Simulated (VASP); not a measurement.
# BaAlSiH (P3m1) in VASP: single point with LDA

Aim: the single point of BaAlSiH with LDA.

Program: VASP 6.6.1. These are calculated values, not measurements. Logs are shortened: lines on timing, memory, paths and dates and some standing lists are left out, and cuts for length are marked.

## 1. The structure

It takes space group P3m1 (No. 156, trigonal). Conventional cell: a = 4.334 Å, b = 4.334 Å, c = 5.263 Å, α = 90.00°, β = 90.00°, γ = 120.00°. Ba (site symmetry 3m) has 3 H at 2.60 Å as nearest neighbours. Al (site symmetry 3m) has 1 H at 1.74 Å as nearest neighbours. Si (site symmetry 3m) is surrounded by 3 Al at 2.54 Å. H (site symmetry 3m) has 1 Al at 1.74 Å as nearest neighbours.

The cell comes from a database or a generator and needn't be the stable form of this composition.

## 2. Single point, LDA

Input file INCAR:

```
SYSTEM = BaAlSiH
PREC = Accurate
ENCUT = 520
EDIFF = 1E-6
ISMEAR = 0
SIGMA = 0.01
LREAL = .FALSE.
LASPH = .TRUE.
NELM = 100
ALGO = Normal
ISIF = 2
LWAVE = .FALSE.
LCHARG = .FALSE.
GGA = CA
NBANDS = 17
LUSENCCL = .FALSE.
```

Input file KPOINTS:

```
regular mesh
0
G
  3 3 2
  0 0 0
```

Input file POSCAR:

```
BaAlSiH
1.0
    4.3342275204      0.0000000000      0.0000000000
   -2.1671137602      3.7535511384      0.0000000000
    0.0000000000      0.0000000000      5.2625520000
Ba Al Si H
1 1 1 1
Direct
    0.0000000000      0.0000000000      0.0004360000
    0.6666666667      0.3333333333      0.4652480000
    0.3333333333      0.6666666667      0.5423070000
    0.6666666667      0.3333333333      0.1349100000
```

Potentials or basis: VASP PAW LDA potentials, release 64 (Ba_sv, Al, Si, H).

Run with:

```
> cat potpaw_LDA.64/Ba_sv/POTCAR potpaw_LDA.64/Al/POTCAR potpaw_LDA.64/Si/POTCAR potpaw_LDA.64/H/POTCAR > POTCAR
> mpirun -np 1 vasp_std > vasp.out
```

OUTCAR:

```text
SYSTEM = BaAlSiH
   PREC = Accurate
   ENCUT = 520
   EDIFF = 1E-6
   ISMEAR = 0
   LREAL = .FALSE.
   LASPH = .TRUE.
   NELM = 100
   ISIF = 2
   GGA = CA

 ion  position               nearest neighbor table
   1  0.000  0.000  0.000-   4 2.60   4 2.60   4 2.60   3 3.47   3 3.47   3 3.47   2 3.50   2 3.50
                             2 3.50   2 3.77   2 3.77   2 3.77   3 3.79   3 3.79   3 3.79
   2  0.667  0.333  0.465-   4 1.74   3 2.54   3 2.54   3 2.54   1 3.50   1 3.50   1 3.50   1 3.77
                             1 3.77   1 3.77
   3  0.333  0.667  0.542-   2 2.54   2 2.54   2 2.54   1 3.47   1 3.47   1 3.47   1 3.79   1 3.79
                             1 3.79
   4  0.667  0.333  0.135-   2 1.74   1 2.60   1 2.60   1 2.60

  LATTYP: Found a hexagonal cell.
 ALAT       =     4.3342275204
 C/A-ratio  =     1.2141845289

  Lattice vectors:

 A1 = (   4.3342275204,   0.0000000000,   0.0000000000)
 A2 = (  -2.1671137602,   3.7535511384,   0.0000000000)
 A3 = (   0.0000000000,   0.0000000000,   5.2625520000)

Analysis of symmetry for initial positions (statically):
=====================================================================
 Subroutine PRICEL returns:
 Original cell was already a primitive cell.

 Routine SETGRP: Setting up the symmetry group for a
 hexagonal supercell.

 Subroutine GETGRP returns: Found  6 space group operations
 (whereof  6 operations were pure point group operations)
 out of a pool of 24 trial point group operations.

The static configuration has the point symmetry C_3v.

Analysis of symmetry for dynamics (positions and initial velocities):
=====================================================================
 Subroutine PRICEL returns:
 Original cell was already a primitive cell.

 Routine SETGRP: Setting up the symmetry group for a
 hexagonal supercell.

 Subroutine GETGRP returns: Found  6 space group operations
 (whereof  6 operations were pure point group operations)
 out of a pool of 24 trial point group operations.

The dynamic configuration has the point symmetry C_3v.

 Subroutine INISYM returns: Found  6 space group operations
 (whereof  6 operations are pure point group operations),
 and found     1 'primitive' translations

----------------------------------------------------------------------------------------

                                     Primitive cell

  volume of cell :      85.6151

  direct lattice vectors                    reciprocal lattice vectors
     4.334227520  0.000000000  0.000000000     0.230721621  0.133207190 -0.000000000
    -2.167113760  3.753551138  0.000000000     0.000000000  0.266414380  0.000000000
     0.000000000  0.000000000  5.262552000     0.000000000 -0.000000000  0.190021875

  length of vectors
     4.334227520  4.334227520  5.262552000     0.266414380  0.266414380  0.190021875

  position of ions in fractional coordinates (direct lattice)
     0.000000000  0.000000000  0.000436000
     0.666666667  0.333333333  0.465248000
     0.333333333  0.666666667  0.542307000
     0.666666667  0.333333333  0.134910000

  ion indices of the primitive-cell ions
   primitive index   ion index
                 1           1
                 2           2
                 3           3
                 4           4

----------------------------------------------------------------------------------------

 KPOINTS: regular mesh

Automatic generation of k-mesh.
 Grid dimensions read from file:
 generate k-points for:    3    3    2

 Generating k-lattice:

  Cartesian coordinates                     Fractional coordinates (reciprocal lattice)
     0.076907207  0.044402397 -0.000000000     0.333333333  0.000000000  0.000000000
     0.000000000  0.088804793  0.000000000     0.000000000  0.333333333  0.000000000
     0.000000000 -0.000000000  0.095010938     0.000000000  0.000000000  0.500000000

  Length of vectors
     0.088804793  0.088804793  0.095010938

  Shift w.r.t. Gamma in fractional coordinates (k-lattice)
     0.000000000  0.000000000  0.000000000

 Subroutine IBZKPT returns following result:
 ===========================================

 Found      6 irreducible k-points:

 Following reciprocal coordinates:
            Coordinates               Weight
  0.000000  0.000000  0.000000      1.000000
  0.333333  0.000000  0.000000      6.000000
  0.333333  0.333333  0.000000      2.000000
  0.000000  0.000000  0.500000      1.000000
  0.333333  0.000000  0.500000      6.000000
  0.333333  0.333333  0.500000      2.000000
   k-points           NKPTS =      6   k-points in BZ     NKDIM =      6   number of bands    NBANDS=     17
   number of dos      NEDOS =    301   number of ions     NIONS =      4
   total plane-waves  NPLWV =  40960
   dimension x,y,z NGX =    32 NGY =   32 NGZ =   40
   dimension x,y,z NGXF=    64 NGYF=   64 NGZF=   80
   ions per type =               1   1   1   1
   NGX,Y,Z   is equivalent  to a cutoff of  12.27, 12.27, 12.64 a.u.
   NGXF,Y,Z  is equivalent  to a cutoff of  24.55, 24.55, 25.27 a.u.
 SYSTEM =  BaAlSiH
   PREC   = accura    normal or accurate (medium, high low for compatibility)
   ISTART =      0    job   : 0-new  1-cont  2-samecut
   ICHARG =      2    charge: 1-file 2-atom 10-const
   ISPIN  =      1    spin polarized calculation?
   LNONCOLLINEAR =      F non collinear calculations
   LSORBIT =      F    spin-orbit coupling
   LASPH  =      T    aspherical Exc in radial PAW
   ENCUT  =  520.0 eV  38.22 Ry    6.18 a.u.   8.06  8.06  9.78*2*pi/ulx,y,z
   NELM   =    100;   NELMIN=  2; NELMDL= -5     # of ELM steps
   EDIFF  = 0.1E-05   stopping-criterion for ELM
   LREAL  =      F    real-space projection
   EDIFFG = 0.1E-04   stopping-criterion for IOM
   NSW    =      0    number of steps for IOM
   IBRION =     -1    ionic relax: 0-MD 1-quasi-New 2-CG
   NFREE  =      0    steps in history (QN), initial steepest desc. (CG)
   ISIF   =      2    stress and relaxation
   ISYM   =      2    0-nonsym 1-usesym 2-fastsym
   POTIM  = 0.5000    time-step for ionic-motion
   TEBEG  =    0.0;   TEEND  =   0.0 temperature during run
   PSTRESS=    0.0 pullay stress
   NELECT =      18.0000    total number of electrons
   NUPDOWN=      -1.0000    fix difference up-down
   EMIN   =  10.00;   EMAX   =-10.00  energy-range for DOS
   EFERMI =   0.00;   METHOD = LEGACY
   ISMEAR =     0;   SIGMA  =   0.01  broadening in eV -4-tet -1-fermi 0-gaus
   EFERMI_NEDOS =   21; number of points for ismear=-14 and -15
   IALGO  =     38    algorithm
   IMIX   =      4    mixing-type and parameters
     AMIX     =   0.40;   BMIX     =  1.00
     AMIX_MAG =   1.60;   BMIX_MAG =  1.00
  volume/ion in A,a.u.               =      21.40       144.44
  Fermi-wavevector in a.u.,A,eV,Ry     =   0.973454  1.839562 12.893058  0.947613
  Thomas-Fermi vector in A             =   2.103835
   LORBIT       =      0    0 simple, 1 ext, 2 COOP (PROOUT), +10 PAW based schemes
   GGA     = CA    functional components
   LHFCALC =     F    Hartree Fock is set to
   AEXX    =    0.0000 exact exchange contribution
   IVDW    =     0    specifies the selected vdW correction
   LEPSILON=     F    determine dielectric tensor
   LRPA    =     F    only Hartree local field effects (RPA)
 non-spin polarized calculation
 Gauss-broadening in eV      SIGMA  =   0.01
  energy-cutoff  :      520.00
  volume of cell :       85.62
 maximum number of plane-waves:      2316
   NGX = 17   NGY = 17   NGZ = 19

 number of electron      18.0000001 magnetization

 Free energy of the ion-electron system (eV)
  ---------------------------------------------------
  ext. energy  EPLUGINS =         0.00000000
  ---------------------------------------------------
  free energy    TOTEN  =       -17.57123504 eV

  energy without entropy =      -17.57123504  energy(sigma->0) =      -17.57123504

 E-fermi :   3.6027     XC(G=0):  -9.3411

 val. band max:        3.5329822151   @ k =   0.0000   0.0000   0.5000
 cond. band min:       4.5843153095   @ k =   0.3333   0.0000   0.0000
 fundamental gap:      1.0513330944
 Fermi energy:         3.6026813965

 k-point     1 :       0.0000    0.0000    0.0000
  band No.  band energies     occupation
      1     -23.8022      2.00000
      2      -9.2082      2.00000
      3      -8.8336      2.00000
      4      -8.8336      2.00000
      5      -5.1712      2.00000
      6      -0.5091      2.00000
[... 9 lines left out ...]
     16       7.8184      0.00000
     17       7.9256      0.00000

 k-point     2 :       0.3333    0.0000    0.0000
  band No.  band energies     occupation
      1     -23.7656      2.00000
      2      -9.3826      2.00000
      3      -9.1007      2.00000
      4      -8.9337      2.00000
      5      -4.0079      2.00000
      6      -1.4121      2.00000
[... 9 lines left out ...]
     16      10.1203      0.00000
     17      10.5249      0.00000

 k-point     3 :       0.3333    0.3333    0.0000
  band No.  band energies     occupation
      1     -23.7471      2.00000
      2      -9.3755      2.00000
      3      -9.2530      2.00000
      4      -9.0495      2.00000
      5      -2.9099      2.00000
      6      -2.0511      2.00000
[... 9 lines left out ...]
     16      10.1794      0.00000
     17      10.4161      0.00000

 k-point     4 :       0.0000    0.0000    0.5000
  band No.  band energies     occupation
      1     -23.7995      2.00000
      2      -9.4331      2.00000
      3      -8.8263      2.00000
      4      -8.8263      2.00000
      5      -4.3368      2.00000
      6      -1.5914      2.00000
[... 9 lines left out ...]
     16       9.6132      0.00000
     17      11.5172      0.00000

 k-point     5 :       0.3333    0.0000    0.5000
  band No.  band energies     occupation
      1     -23.7633      2.00000
      2      -9.3413      2.00000
      3      -9.2310      2.00000
      4      -8.9234      2.00000
      5      -3.8998      2.00000
      6      -1.2137      2.00000
[... 9 lines left out ...]
     16       9.7500      0.00000
     17      10.3355      0.00000

 k-point     6 :       0.3333    0.3333    0.5000
  band No.  band energies     occupation
      1     -23.7451      2.00000
      2      -9.3417      2.00000
      3      -9.2154      2.00000
      4      -9.1407      2.00000
      5      -3.1673      2.00000
      6      -2.2795      2.00000
[... 9 lines left out ...]
     16       8.6573      0.00000
     17       9.3451      0.00000

------------------------ aborting loop because EDIFF is reached ----------------------------------------

  FORCE on cell =-STRESS in cart. coord.  units (eV):
  Direction    XX          YY          ZZ          XY          YZ          ZX
  --------------------------------------------------------------------------------------
  -------------------------------------------------------------------------------------
  Total       -1.5452595     -1.5452595     -2.0591612     -0.0000000      0.0000000     -0.0000000
  in kB      -28.9175551    -28.9175551    -38.5345666     -0.0000000      0.0000000     -0.0000000
  external PRESSURE =     -32.1232256 kB  Pullay stress =       0.0000000 kB

 VOLUME and BASIS-vectors are now :
 -----------------------------------------------------------------------------
  energy-cutoff  :      520.00
  volume of cell :       85.62
      direct lattice vectors                 reciprocal lattice vectors
     4.334227520  0.000000000  0.000000000     0.230721621  0.133207190 -0.000000000
    -2.167113760  3.753551138  0.000000000     0.000000000  0.266414380  0.000000000
     0.000000000  0.000000000  5.262552000     0.000000000 -0.000000000  0.190021875

 POSITION                                       TOTAL-FORCE (eV/Angst)
 -----------------------------------------------------------------------------------
      0.00000      0.00000      0.00229         0.000000     -0.000000     -0.004253
      2.16711      1.25118      2.44839         0.000000      0.000000      0.112646
     -0.00000      2.50237      2.85392        -0.000000      0.000000     -0.108729
      2.16711      1.25118      0.70997         0.000000     -0.000000      0.000335
 -----------------------------------------------------------------------------------
    total drift:                                0.000000     -0.000000      0.000093

  FREE ENERGIE OF THE ION-ELECTRON SYSTEM (eV)
  ---------------------------------------------------
  free  energy   TOTEN  =       -17.5712350449 eV

  energy  without entropy=      -17.5712350449  energy(sigma->0) =      -17.57123504
```

Wall time 12 s (1 × NVIDIA H100 80GB with 1 thread of Intel Xeon Platinum 8481C at 2.70GHz (Sapphire Rapids), shared host); peak memory 1.2 GiB.

Results:

```yaml
Free_energy: -17.5712 eV
Pressure: -3.2 GPa
Largest_force: 0.113 eV/Å
Band_gap_on_the_k_mesh: 1.05 eV, indirect (least direct gap 1.65 eV)
```

Forces in eV/Å, atoms in the order of the input:
```
Ba   0.000  0.000 -0.004
Al   0.000  0.000  0.113
Si   0.000  0.000 -0.109
H    0.000  0.000  0.000
```

Levels at points of the mesh, in eV from the valence-band top:
```csv
k point,band 7,band 8,band 9,band 10,band 11,band 12
"(0.00, 0.00, 0.00)",-0.83,-0.48,-0.48,1.25,3.11,3.11
"(0.00, 0.00, 0.50)",-0.11,-0.11,0.00,1.65,1.77,1.77
```

Caveat: the k mesh is coarse (spacing up to 0.60 Å⁻¹), so the values aren't converged; spin-orbit coupling is left out, which moves the levels of the heavy elements; an odd mesh through Γ misses points on the zone boundary, where band edges often lie.
